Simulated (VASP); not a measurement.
# A VASP study of SrCuSe2 (RPBE + D3(BJ)): structure first, properties next, part 4 of 4

Aim: relax SrCuSe2, then compute properties on the relaxed cell. The cell is invented: it takes the structure of a Materials Project entry for BaCuS2 (space group 119 there), with some of its atoms replaced by other elements, volume scaled by an estimate. It may not be a known or stable phase.

VASP 6.6.1; RPBE with D3(BJ), no spin polarisation; plane waves and PAW (Sr_sv, Se, Cu); invented cell.

Still holding for the runs below: This run has no spin polarisation, although Cu can carry a moment. Its electron count is odd, so without a moment it is a metal by construction.

So far. Step 5 (Density, ELF and potential (RPBE + D3(BJ))): In this run the pressure is -0.10 GPa, small enough to go on. Step 6 (Band structure (RPBE + D3(BJ))): There is no gap at this level. The relaxed cell has a = 3.811, c = 10.267 Å (conventional setting).

## (7) Density of states (RPBE + D3(BJ))

A density of states needs more k-points than a total energy; ISMEAR = -5 takes tetrahedra, and LORBIT projects the states on the PAW spheres. The mesh is finer than in the run before.

Input file INCAR:

```
SYSTEM = SrCuSe2
PREC = Accurate
ENCUT = 400
EDIFF = 1E-06
NELM = 100
ISMEAR = -5
SIGMA = 0.05
LREAL = .FALSE.
ALGO = Normal
GGA = RP
IVDW = 12
NBANDS = 30
LORBIT = 11
LWAVE = .FALSE.
LCHARG = .FALSE.
KPAR = 2
NEDOS = 2001
```

Input file POSCAR:

```
SrCuSe2
1.0
   -1.9055426902      1.9055426902      5.1337452536
    1.9055426902     -1.9055426902      5.1337452536
    1.9055426902      1.9055426902     -5.1337452536
Sr Se Cu
1 2 1
Direct
    0.0000000000      0.0000000000      0.0000000000
    0.6326392083      0.6326392083      0.0000000000
    0.3673607917      0.3673607917      0.0000000000
    0.7500000000      0.2500000000      0.5000000000
```

Input file KPOINTS:

```
Automatic mesh
0
Gamma
14 14 14
0 0 0
```

PAW data sets: Sr_sv, Se and Cu (PBE family, release 64).

Run with:

```sh
> mpirun -np 2 vasp_std
```

What it wrote:

```text
[... set-up lines as in an earlier step ...]
 entering main loop
       N       E                     dE             d eps       ncg     rms          rms(c)
DAV:   1     0.219359151038E+03    0.21936E+03   -0.11938E+04 14732   0.983E+02
DAV:   2     0.316240749320E+01   -0.21620E+03   -0.19587E+03 16056   0.264E+02
DAV:   3    -0.147886444685E+02   -0.17951E+02   -0.17167E+02 18730   0.753E+01
DAV:   4    -0.154856288858E+02   -0.69698E+00   -0.69176E+00 22800   0.128E+01
DAV:   5    -0.155016847475E+02   -0.16056E-01   -0.16050E-01 18382   0.168E+00    0.301E+01
DAV:   6    -0.178803817493E+02   -0.23787E+01   -0.34342E+01 17486   0.144E+02    0.169E+01
DAV:   7    -0.131987825715E+02    0.46816E+01   -0.13857E+01 18268   0.771E+01    0.936E+00
DAV:   8    -0.137244175092E+02   -0.52563E+00   -0.28541E+00 23072   0.386E+01    0.621E+00
DAV:   9    -0.133223127958E+02    0.40210E+00   -0.20934E+00 19124   0.417E+01    0.184E+00
DAV:  10    -0.132727163654E+02    0.49596E-01   -0.18669E-01 22146   0.101E+01    0.610E-01
DAV:  11    -0.132697492268E+02    0.29671E-02   -0.20958E-02 23630   0.198E+00    0.370E-01
DAV:  12    -0.132686078730E+02    0.11414E-02   -0.37679E-03 24550   0.162E+00    0.165E-01
DAV:  13    -0.132687862182E+02   -0.17835E-03   -0.15200E-03 24238   0.646E-01    0.182E-01
DAV:  14    -0.132686927555E+02    0.93463E-04   -0.17394E-04 22366   0.278E-01    0.130E-01
DAV:  15    -0.132686637343E+02    0.29021E-04   -0.44990E-05 23278   0.101E-01    0.765E-02
DAV:  16    -0.132686585415E+02    0.51928E-05   -0.10998E-05 23376   0.432E-02    0.400E-02
DAV:  17    -0.132686528131E+02    0.57284E-05   -0.50742E-06 19244   0.838E-02    0.197E-02
DAV:  18    -0.132686525261E+02    0.28708E-06   -0.50717E-06 21940   0.373E-02
   1 F= -.23153422E+02 E0= -.23153422E+02  d E =0.000000E+00
 -----------------------------------------------------------------------------
|                                                                             |
|           W    W    AA    RRRRR   N    N  II  N    N   GGGG   !!!           |
|           W    W   A  A   R    R  NN   N  II  NN   N  G    G  !!!           |
|           W    W  A    A  R    R  N N  N  II  N N  N  G       !!!           |
|           W WW W  AAAAAA  RRRRR   N  N N  II  N  N N  G  GGG   !            |
|           WW  WW  A    A  R   R   N   NN  II  N   NN  G    G                |
|           W    W  A    A  R    R  N    N  II  N    N   GGGG   !!!           |
|                                                                             |
|     Tetrahedron method does not include variations of the Fermi             |
|     occupations, so forces and stress will be inaccurate. We suggest        |
|     using a different smearing scheme ISMEAR = 1 or 2 for metals in         |
|     relaxations.                                                            |
|                                                                             |
 -----------------------------------------------------------------------------
```

The job ended after 5.1 min (2 MPI ranks of AMD EPYC 9R45, shared host; peak memory 1 GiB).

OUTCAR, selected parts (step 7):

```text
   k-points           NKPTS =    244   k-points in BZ     NKDIM =    244   number of bands    NBANDS=     30

   NELECT =      33.0000    total number of electrons

 E-fermi :   5.9914

 k-point     1 :       0.0000    0.0000    0.0000
  band No.  band energies     occupation
    ...
     12       2.7324      2.00000
     13       3.4059      2.00000
     14       3.4060      2.00000
     15       5.4740      2.00000
     16       5.4740      2.00000
     17       6.7123      0.00000
     18       7.7587      0.00000
     19       9.2117      0.00000
     20      10.7761      0.00000
     21      11.1599      0.00000
    ...

 Edisp (eV)   -9.88477

  Total      -0.02616    -0.02616    -0.01512     0.00000     0.00000     0.00000
  in kB      -0.56211    -0.56211    -0.32496     0.00000     0.00000     0.00000
  external pressure =       -0.48 kB  Pullay stress =        0.00 kB

 POSITION                                       TOTAL-FORCE (eV/Angst)
 -----------------------------------------------------------------------------------
      0.00000      0.00000      0.00000        -0.000000      0.000000      0.000000
      0.00000      0.00000      6.49562         0.000000     -0.000000      0.022796
      0.00000      0.00000      3.77187         0.000000     -0.000000     -0.022796
      0.00000      1.90554      2.56687        -0.000000      0.000000      0.000000
 -----------------------------------------------------------------------------------
    total drift:                                0.000001     -0.000001     -0.000000

  FREE ENERGIE OF THE ION-ELECTRON SYSTEM (eV)
  ---------------------------------------------------
  free  energy   TOTEN  =       -23.1534218326 eV

  energy  without entropy=      -23.1534218326  energy(sigma->0) =      -23.15342183

[... 6 parts as in an earlier step ...]

[... 10 further parts left out ...]
```

With tetrahedra the forces and stress of a metal are not exact derivatives of the energy.

This step gave:

```yaml
irreducible_k_points: 244
fermi_energy: 5.991 eV
pressure: -0.04831 GPa
dos_at_the_fermi_level: 1.668 states/eV/cell
```

The density of states has structure finer than the step of the table below, so its rows give means over 0.5 eV, whole bins alone (the curve runs from -12.0 to 6.23 eV). Peaks (eV: height): total -5.35: 7.05, -4.87: 18.6, -3.83: 7.14, -3.51: 10.0; Cu d -4.87: 8.81, -3.83: 5.12, -3.51: 7.79; Se p -6.31: 1.49, -5.35: 2.32, -4.87: 5.06, -1.83: 1.01; Sr d 4.15: 0.934, 4.79: 0.906, 5.51: 1.08, 5.99: 1.12; Cu p -5.35: 0.225, -4.87: 0.655, -2.55: 0.144, 4.15: 0.185.

States under -12.0 eV and over 6.2 eV are left out. Table of density of states by energy, zero at the Fermi level; means over each step; values in states/eV/cell:

```csv
energy (eV),total,Cu d,Se p,Sr d,Cu p,Sr p,Cu s
-7.5,0,0,0,0,0,0,0
-7.0,0.00127,9.5e-5,4.6e-4,2.5e-5,0,0,1.1e-4
-6.5,1.52,0.0630,0.525,0.0213,0.0155,0.0203,0.241
-6.0,2.03,0.168,0.702,0.0200,0.0352,0.0282,0.253
-5.5,2.66,0.671,0.872,0.0257,0.0772,0.0258,0.0389
-5.0,6.19,2.68,1.74,0.0532,0.197,0.0671,0.0344
-4.5,2.47,1.13,0.532,0.0194,0.0268,0.0305,0.0178
-4.0,2.82,1.89,0.324,0.0189,0.0191,0.0143,0.00831
-3.5,6.50,4.80,0.535,0.0365,0.0594,0.0300,0.0299
-3.0,3.81,2.29,0.519,0.0416,0.0902,0.0298,0.0435
-2.5,3.75,1.53,0.872,0.0813,0.118,0.0513,0.0259
-2.0,3.73,1.52,0.904,0.105,0.0796,0.0416,0.0172
-1.5,1.94,0.662,0.552,0.0569,0.0454,0.0179,0.0130
-1.0,1.72,0.431,0.600,0.0476,0.0636,0.0114,0.0114
-0.5,1.96,0.379,0.747,0.0564,0.0853,0.00961,0.0172
0.0,1.67,0.309,0.665,0.0497,0.0643,0.00561,0.0209
0.5,0.638,0.103,0.272,0.0194,0.0194,0.00164,0.00964
1.0,0.551,0.0840,0.200,0.0443,0.0107,0.00149,0.00483
1.5,0.390,0.0506,0.0939,0.0592,0.00514,0.00179,0.00248
2.0,0.345,0.0226,0.0311,0.0844,0.00813,0.00132,0.00281
2.5,0.709,0.0379,0.0494,0.178,0.0201,0.00409,0.0114
3.0,1.46,0.0686,0.111,0.358,0.0352,0.0127,0.0552
3.5,1.81,0.0779,0.128,0.432,0.0605,0.0175,0.0691
4.0,2.90,0.104,0.169,0.684,0.133,0.0306,0.108
4.5,3.04,0.0999,0.177,0.706,0.118,0.0462,0.122
5.0,2.77,0.0710,0.175,0.779,0.0770,0.0409,0.0546
5.5,3.23,0.0889,0.238,0.970,0.0832,0.0468,0.0502
```

The finer mesh and the other smearing move the Fermi level by +0.02 eV from the 10×10×10 run, a small shift, which tests the Fermi level alone. Of the states within 0.3 eV of the Fermi level, the largest shares in the PAW spheres are Se p 40 % and Cu d 18 %. The rest lies in smaller channels or between the spheres.

## (8) Zone-centre phonons (RPBE + D3(BJ))

Zone-centre modes test whether the atoms sit at a minimum within this cell. IBRION = 6 takes the force constants from differences of forces between displaced cells, so the forces must be tight.

Input file INCAR:

```
SYSTEM = SrCuSe2
PREC = Accurate
ENCUT = 400
EDIFF = 1E-08
NELM = 100
ISMEAR = 1
SIGMA = 0.2
LREAL = .FALSE.
ALGO = Normal
GGA = RP
IVDW = 12
NBANDS = 22
LORBIT = 11
LWAVE = .FALSE.
LCHARG = .FALSE.
KPAR = 2
IBRION = 6
NFREE = 2
POTIM = 0.015
ISIF = 2
NSW = 1
```

POSCAR is that of step 7.

KPOINTS is that of step 7.

Run with:

```sh
> mpirun -np 2 vasp_std
```

What it wrote:

```text
[... set-up lines as in an earlier step ...]
 entering main loop
       N       E                     dE             d eps       ncg     rms          rms(c)
DAV:   1     0.235192500853E+03    0.23519E+03   -0.12668E+04 10736   0.134E+03
DAV:   2     0.532549899810E+01   -0.22987E+03   -0.21764E+03 11310   0.331E+02
DAV:   3    -0.145212156298E+02   -0.19847E+02   -0.18845E+02 14056   0.966E+01
DAV:   4    -0.154668749568E+02   -0.94566E+00   -0.94034E+00 17356   0.188E+01
[...]
DAV:  19    -0.132688770235E+02    0.48171E-06   -0.15653E-06 17494   0.431E-02    0.252E-03
DAV:  20    -0.132688770694E+02   -0.45864E-07   -0.45501E-07 14842   0.541E-03    0.503E-04
DAV:  21    -0.132688770626E+02    0.67580E-08   -0.54254E-09  9256   0.219E-03
   1 F= -.23153646E+02 E0= -.23153247E+02  d E =-.119877E-02
[... from here on, the cycles between the ionic steps are left out ...]
   2 F= -.23152731E+02 E0= -.23152331E+02  d E =-.119998E-02
   3 F= -.23152731E+02 E0= -.23152331E+02  d E =-.119999E-02
   4 F= -.23153009E+02 E0= -.23152608E+02  d E =-.120199E-02
   5 F= -.23153009E+02 E0= -.23152608E+02  d E =-.120199E-02
   6 F= -.23151889E+02 E0= -.23151484E+02  d E =-.121462E-02
   7 F= -.23151888E+02 E0= -.23151483E+02  d E =-.121459E-02
   8 F= -.23153431E+02 E0= -.23153021E+02  d E =-.122896E-02
   9 F= -.23153431E+02 E0= -.23153021E+02  d E =-.122897E-02
  10 F= -.23152613E+02 E0= -.23152281E+02  d E =-.996655E-03
  11 F= -.23152173E+02 E0= -.23151714E+02  d E =-.137902E-02
[...]
hard stop encountered!  aborting job ...
[...]
soft stop encountered!  aborting job ...
  12 F= -.23152322E+02 E0= -.23151924E+02  d E =-.119495E-02
 deleting file STOPCAR
```

Elapsed: 62 min, on 2 MPI ranks; peak memory 2.8 GiB.

The run was stopped at its time limit, by a STOPCAR file.

More ranks or a longer limit would be the way on.

## (9) Outcome

```json
{
 "relaxed volume": "18.64 Å³/atom",
 "relaxed conventional cell a, b, c": "3.811, 3.811, 10.267 Å",
 "space group after relaxing, within 0.02 Å": "I-4m2 (No. 119)",
 "band gap": "none, a metal",
 "DOS at the Fermi level": "1.67 states/eV/cell"
}
```

In words: With RPBE + D3(BJ), SrCuSe2 relaxes to 18.64 Å³/atom in space group I-4m2 (held by the symmetry of the run) and comes out as a metal. Not obtained: zone-centre phonons (RPBE + D3(BJ)), because the run hit its time limit. Band structure (RPBE + D3(BJ)): Of the bands kept, 2 cross the Fermi level on this path. Spin-orbit coupling is left out; it would split some degenerate bands. Magnetism was not tested. With an odd electron count and no spin the cell is a metal by construction. No search among competing phases was made. All values are for a static lattice at zero temperature.

[Lines on the potential files, build, host, timing and source positions are cut from VASP's logs without a mark.]

[Logs are printed without paths, hosts, clocks, repeated set-up lines and the standing remarks that a program may print on its own settings, such as how far it seeks lower states.]

[Hosts, paths, dates, database ids (printed as entryN), source tags and the programs' standing remarks are cut or masked in the printed files.]

[A measured line is paired with the nearest computed mode of its activity, which favours agreement.]

[In band tables of VASP the shares of atoms and orbitals are scaled to a sum of 1 inside the atoms' spheres.]
